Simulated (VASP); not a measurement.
# Y3Sn (I4/mmm) in VASP: notebook

Y3Sn is run at these levels: PBEsol; tasks: single point.

Everything below comes from runs of VASP 6.6.1. Logs are shortened: lines on timing, memory, paths and dates and some standing lists are left out, and cuts for length are marked.

## 1. The cell of the first run

It takes space group I4/mmm (No. 139, tetragonal). Conventional cell: a = 4.570 Å, b = 4.570 Å, c = 10.326 Å, α = 90.00°, β = 90.00°, γ = 90.00°. Y (site symmetry -4m2) has 8 Y at 3.23 to 3.45 Å and 4 Sn at 3.45 Å within 4.3 Å. Y (site symmetry 4/mmm) has 4 Sn at 3.23 Å and 8 Y at 3.45 Å within 4.3 Å. Sn (site symmetry 4/mmm) has 12 Y at 3.23 to 3.45 Å within 4.3 Å.

## 2. Single point, PBEsol (Ge replaced by Sn, lengths x 1.017, strained)

INCAR reads:

```
SYSTEM = Y3Sn
ALGO     = Normal         ! electronic algorithm
EDIFF    = 1E-7           ! SCF threshold, eV
ENCUT    = 520            ! plane-wave cutoff, eV
GGA      = PS             ! functional
ISIF     = 2              ! what is computed and relaxed
ISMEAR   = 0              ! smearing method
LASPH    = .TRUE.         ! aspherical terms in the spheres
LCHARG   = .FALSE.        ! write CHGCAR
LREAL    = .FALSE.        ! projectors in reciprocal space
LWAVE    = .FALSE.        ! write WAVECAR
NBANDS   = 32             ! bands
NELM     = 100            ! most SCF steps
PREC     = Accurate       ! precision mode
SIGMA    = 0.1            ! smearing width, eV
```

KPOINTS reads:

```
k-points
0
G
  6 6 6
  0 0 0
```

POSCAR reads:

```
Y3Sn
1.0
   -2.2850905174      2.2850905174      5.1629623462
    2.2850905174     -2.2850905174      5.1629623462
    2.2850905174      2.2850905174     -5.1629623462
Y Sn
3 1
Direct
    0.7500000000      0.2500000000      0.5000000000
    0.2500000000      0.7500000000      0.5000000000
    0.5000000000      0.5000000000      0.0000000000
    0.0000000000      0.0000000000      0.0000000000
```

Potentials or basis: VASP PAW PBE potentials, release 64 (Y_sv, Sn_d).

Launch:

```sh
> cat potpaw_PBE.64/Y_sv/POTCAR potpaw_PBE.64/Sn_d/POTCAR > POTCAR
> mpirun -np 1 vasp_std > vasp.out
```

OUTCAR:

```text
SYSTEM = Y3Sn
   EDIFF = 1E-7
   ENCUT = 520
   GGA = PS
   ISIF = 2
   ISMEAR = 0
   LASPH = .TRUE.
   LREAL = .FALSE.
   NELM = 100
   PREC = Accurate

 ion  position               nearest neighbor table
   1  0.750  0.250  0.500-   2 3.23   2 3.23   2 3.23   2 3.23   3 3.45   3 3.45   4 3.45   4 3.45
                             4 3.45   3 3.45   4 3.45   3 3.45
   2  0.250  0.750  0.500-   1 3.23   1 3.23   1 3.23   1 3.23   4 3.45   4 3.45   3 3.45   3 3.45
                             4 3.45   3 3.45   4 3.45   3 3.45
   3  0.500  0.500  0.000-   4 3.23   4 3.23   4 3.23   4 3.23   2 3.45   2 3.45   1 3.45   1 3.45
                             2 3.45   1 3.45   2 3.45   1 3.45
   4  0.000  0.000  0.000-   3 3.23   3 3.23   3 3.23   3 3.23   1 3.45   1 3.45   2 3.45   2 3.45
                             2 3.45   1 3.45   2 3.45   1 3.45

  LATTYP: Found a body centered tetragonal cell.
 ALAT       =     4.5701810348
 C/A-ratio  =     2.2594126171

  Lattice vectors:

 A1 = (  -2.2850905174,   2.2850905174,   5.1629623462)
 A2 = (   2.2850905174,  -2.2850905174,   5.1629623462)
 A3 = (   2.2850905174,   2.2850905174,  -5.1629623462)

Analysis of symmetry for initial positions (statically):
=====================================================================
 Subroutine PRICEL returns:
 Original cell was already a primitive cell.

 Routine SETGRP: Setting up the symmetry group for a
 body centered tetragonal supercell.

 Subroutine GETGRP returns: Found 16 space group operations
 (whereof 16 operations were pure point group operations)
 out of a pool of 16 trial point group operations.

The static configuration has the point symmetry D_4h.

Analysis of symmetry for dynamics (positions and initial velocities):
=====================================================================
 Subroutine PRICEL returns:
 Original cell was already a primitive cell.

 Routine SETGRP: Setting up the symmetry group for a
 body centered tetragonal supercell.

 Subroutine GETGRP returns: Found 16 space group operations
 (whereof 16 operations were pure point group operations)
 out of a pool of 16 trial point group operations.

The dynamic configuration has the point symmetry D_4h.

 Subroutine INISYM returns: Found 16 space group operations
 (whereof 16 operations are pure point group operations),
 and found     1 'primitive' translations

----------------------------------------------------------------------------------------

                                     Primitive cell

  volume of cell :     107.8365

  direct lattice vectors                    reciprocal lattice vectors
    -2.285090517  2.285090517  5.162962346     0.000000000  0.218809713  0.096843627
     2.285090517 -2.285090517  5.162962346     0.218809713  0.000000000  0.096843627
     2.285090517  2.285090517 -5.162962346     0.218809713  0.218809713  0.000000000

  length of vectors
     6.090932403  6.090932403  6.090932403     0.239283051  0.239283051  0.309443664

  position of ions in fractional coordinates (direct lattice)
     0.750000000  0.250000000  0.500000000
     0.250000000  0.750000000  0.500000000
     0.500000000  0.500000000  0.000000000
     0.000000000  0.000000000  0.000000000

  ion indices of the primitive-cell ions
   primitive index   ion index
                 1           1
                 2           2
                 3           3
                 4           4

----------------------------------------------------------------------------------------

 KPOINTS: k-points

Automatic generation of k-mesh.
 Grid dimensions read from file:
 generate k-points for:    6    6    6

 Generating k-lattice:

  Cartesian coordinates                     Fractional coordinates (reciprocal lattice)
     0.000000000  0.036468285  0.016140605     0.166666667  0.000000000 -0.000000000
     0.036468285  0.000000000  0.016140605     0.000000000  0.166666667 -0.000000000
     0.036468285  0.036468285  0.000000000     0.000000000  0.000000000  0.166666667

  Length of vectors
     0.039880509  0.039880509  0.051573944

  Shift w.r.t. Gamma in fractional coordinates (k-lattice)
     0.000000000  0.000000000  0.000000000

 Subroutine IBZKPT returns following result:
 ===========================================

 Found     30 irreducible k-points:

 Following reciprocal coordinates:
            Coordinates               Weight
  0.000000  0.000000  0.000000      1.000000
  0.166667  0.000000 -0.000000      8.000000
  0.333333  0.000000 -0.000000      8.000000
  0.500000  0.000000 -0.000000      4.000000
  0.166667  0.166667 -0.000000      8.000000
  0.333333  0.166667 -0.000000     16.000000
[... 16 lines left out ...]
 -0.333333 -0.333333  0.166667      8.000000
 -0.166667 -0.333333  0.166667      8.000000
 [... further k-points ...]
   k-points           NKPTS =     30   k-points in BZ     NKDIM =     30   number of bands    NBANDS=     32
   number of dos      NEDOS =    301   number of ions     NIONS =      4
   total plane-waves  NPLWV = 110592
   dimension x,y,z NGX =    48 NGY =   48 NGZ =   48
   dimension x,y,z NGXF=    96 NGYF=   96 NGZF=   96
   ions per type =               3   1
   NGX,Y,Z   is equivalent  to a cutoff of  13.10, 13.10, 13.10 a.u.
   NGXF,Y,Z  is equivalent  to a cutoff of  26.20, 26.20, 26.20 a.u.
 SYSTEM =  Y3Sn
   PREC   = accura    normal or accurate (medium, high low for compatibility)
   ISTART =      0    job   : 0-new  1-cont  2-samecut
   ICHARG =      2    charge: 1-file 2-atom 10-const
   ISPIN  =      1    spin polarized calculation?
   LNONCOLLINEAR =      F non collinear calculations
   LSORBIT =      F    spin-orbit coupling
   LASPH  =      T    aspherical Exc in radial PAW
   ENCUT  =  520.0 eV  38.22 Ry    6.18 a.u.  11.33 11.33 11.33*2*pi/ulx,y,z
   NELM   =    100;   NELMIN=  2; NELMDL= -5     # of ELM steps
   EDIFF  = 0.1E-06   stopping-criterion for ELM
   LREAL  =      F    real-space projection
   EDIFFG = 0.1E-05   stopping-criterion for IOM
   NSW    =      0    number of steps for IOM
   IBRION =     -1    ionic relax: 0-MD 1-quasi-New 2-CG
   NFREE  =      0    steps in history (QN), initial steepest desc. (CG)
   ISIF   =      2    stress and relaxation
   ISYM   =      2    0-nonsym 1-usesym 2-fastsym
   POTIM  = 0.5000    time-step for ionic-motion
   TEBEG  =    0.0;   TEEND  =   0.0 temperature during run
   PSTRESS=    0.0 pullay stress
   NELECT =      47.0000    total number of electrons
   NUPDOWN=      -1.0000    fix difference up-down
   EMIN   =  10.00;   EMAX   =-10.00  energy-range for DOS
   EFERMI =   0.00;   METHOD = LEGACY
   ISMEAR =     0;   SIGMA  =   0.10  broadening in eV -4-tet -1-fermi 0-gaus
   EFERMI_NEDOS =   21; number of points for ismear=-14 and -15
   IALGO  =     38    algorithm
   IMIX   =      4    mixing-type and parameters
     AMIX     =   0.40;   BMIX     =  1.00
     AMIX_MAG =   1.60;   BMIX_MAG =  1.00
  volume/ion in A,a.u.               =      26.96       181.93
  Fermi-wavevector in a.u.,A,eV,Ry     =   1.241230  2.345584 20.961835  1.540651
  Thomas-Fermi vector in A             =   2.375637
   LORBIT       =      0    0 simple, 1 ext, 2 COOP (PROOUT), +10 PAW based schemes
   GGA     = PS    functional components
   LHFCALC =     F    Hartree Fock is set to
   AEXX    =    0.0000 exact exchange contribution
   IVDW    =     0    specifies the selected vdW correction
   LEPSILON=     F    determine dielectric tensor
   LRPA    =     F    only Hartree local field effects (RPA)
 non-spin polarized calculation
 Gauss-broadening in eV      SIGMA  =   0.10
  energy-cutoff  :      520.00
  volume of cell :      107.84
 maximum number of plane-waves:      2926
 NGX is ok and might be reduce to    48
   NGX = 23   NGY = 23   NGZ = 23

 number of electron      47.0000003 magnetization

 Free energy of the ion-electron system (eV)
  ---------------------------------------------------
  ext. energy  EPLUGINS =         0.00000000
  ---------------------------------------------------
  free energy    TOTEN  =       -26.49640093 eV

  energy without entropy =      -26.47163538  energy(sigma->0) =      -26.48401815

 E-fermi :   4.9916     XC(G=0): -10.3831

 val. band max:        4.9576220814   @ k =  -0.3333   0.1667   0.0000
 cond. band min:       4.9945058082   @ k =  -0.1667   0.5000   0.1667
 fundamental gap:      0.0368837268
 Fermi energy:         4.9915798089

 k-point     1 :       0.0000    0.0000    0.0000
  band No.  band energies     occupation
      1     -37.4640      2.00000
      2     -37.3313      2.00000
      3     -37.2890      2.00000
      4     -17.7831      2.00000
      5     -17.7609      2.00000
      6     -17.7609      2.00000
[... 24 lines left out ...]
     31       8.9868      0.00000
     32       8.9879      0.00000

 k-point     2 :       0.1667    0.0000   -0.0000
  band No.  band energies     occupation
      1     -37.4518      2.00000
      2     -37.3332      2.00000
      3     -37.2990      2.00000
      4     -17.7901      2.00000
      5     -17.7238      2.00000
      6     -17.6964      2.00000
[... 24 lines left out ...]
     31       8.2508      0.00000
     32       8.6090      0.00000

 k-point     3 :       0.3333    0.0000   -0.0000
  band No.  band energies     occupation
      1     -37.4194      2.00000
      2     -37.3400      2.00000
      3     -37.3240      2.00000
      4     -17.7307      2.00000
      5     -17.6506      2.00000
      6     -17.6315      2.00000
[... 24 lines left out ...]
     31       8.2722      0.00000
     32       8.4779      0.00000

 k-point     4 :       0.5000    0.0000   -0.0000
  band No.  band energies     occupation
      1     -37.3856      2.00000
      2     -37.3644      2.00000
      3     -37.3332      2.00000
      4     -17.7008      2.00000
      5     -17.5953      2.00000
      6     -17.5732      2.00000
[... 654 lines left out ...]
     31       8.4868      0.00000
     32       8.6376      0.00000

 k-point    23 :      -0.3333   -0.3333    0.1667
  band No.  band energies     occupation
      1     -37.4278      2.00000
      2     -37.3484      2.00000
      3     -37.3078      2.00000
      4     -17.8302      2.00000
      5     -17.6617      2.00000
      6     -17.6518      2.00000
[... 24 lines left out ...]
     31       8.9931      0.00000
     32       9.1110      0.00000

 k-point    24 :      -0.1667   -0.3333    0.1667
  band No.  band energies     occupation
      1     -37.4429      2.00000
      2     -37.3424      2.00000
      3     -37.2990      2.00000
      4     -17.7632      2.00000
      5     -17.7524      2.00000
      6     -17.6947      2.00000
[... 24 lines left out ...]
     31       8.5389      0.00000
     32       9.1757      0.00000

 [... further k-points ...]

------------------------ aborting loop because EDIFF is reached ----------------------------------------

  FORCE on cell =-STRESS in cart. coord.  units (eV):
  Direction    XX          YY          ZZ          XY          YZ          ZX
  --------------------------------------------------------------------------------------
  -------------------------------------------------------------------------------------
  Total        0.8253921      0.8253921      0.0658963      0.0000000     -0.0000000      0.0000000
  in kB       12.2632370     12.2632370      0.9790521      0.0000000     -0.0000000      0.0000000
  external PRESSURE =       8.5018420 kB  Pullay stress =       0.0000000 kB

 VOLUME and BASIS-vectors are now :
 -----------------------------------------------------------------------------
  energy-cutoff  :      520.00
  volume of cell :      107.84
      direct lattice vectors                 reciprocal lattice vectors
    -2.285090517  2.285090517  5.162962346     0.000000000  0.218809713  0.096843627
     2.285090517 -2.285090517  5.162962346     0.218809713  0.000000000  0.096843627
     2.285090517  2.285090517 -5.162962346     0.218809713  0.218809713  0.000000000

 POSITION                                       TOTAL-FORCE (eV/Angst)
 -----------------------------------------------------------------------------------
      0.00000      2.28509      2.58148        -0.000000     -0.000000     -0.000000
      2.28509      0.00000      2.58148        -0.000000      0.000000      0.000000
      0.00000      0.00000      5.16296         0.000000      0.000000      0.000000
      0.00000      0.00000      0.00000         0.000000      0.000000      0.000000
 -----------------------------------------------------------------------------------
    total drift:                                0.000000     -0.000000      0.000000

  FREE ENERGIE OF THE ION-ELECTRON SYSTEM (eV)
  ---------------------------------------------------
  free  energy   TOTEN  =       -26.4964009266 eV

  energy  without entropy=      -26.4716353765  energy(sigma->0) =      -26.48401815
```

Wall time 2.4 min (1 thread of AMD EPYC 9R45 (Zen 5), shared host); peak memory 0.36 GiB.

Results:

```
Free energy            : -26.4964 eV
Pressure               : 0.9 GPa
Band gap on the k mesh : zero (an odd number of electrons rules out a gap without spin polarisation)
```

Levels at points of the mesh, in eV from the Fermi level:
```tsv
k point	band 22	band 23	band 24	band 25	band 26	band 27
(0.00, 0.00, 0.00)	-1.20	-0.48	0.03	0.10	1.23	1.23
(0.50, 0.00, 0.00)	-0.77	-0.48	0.37	1.02	1.50	1.51
(0.50, 0.50, 0.00)	-1.54	-1.24	0.18	0.69	0.91	1.22
(0.50, 0.50, 0.50)	-0.57	-0.57	-0.22	0.03	0.03	0.47
```

Caveat: the cell differs from its parent crystal (Ge replaced by Sn, lengths x 1.017, strained); the PAW data sets were made with another functional, which shifts forces and pressure a little; spin-orbit coupling is left out, which moves the levels of the heavy elements.

(Part 1 of 2 ends here.)
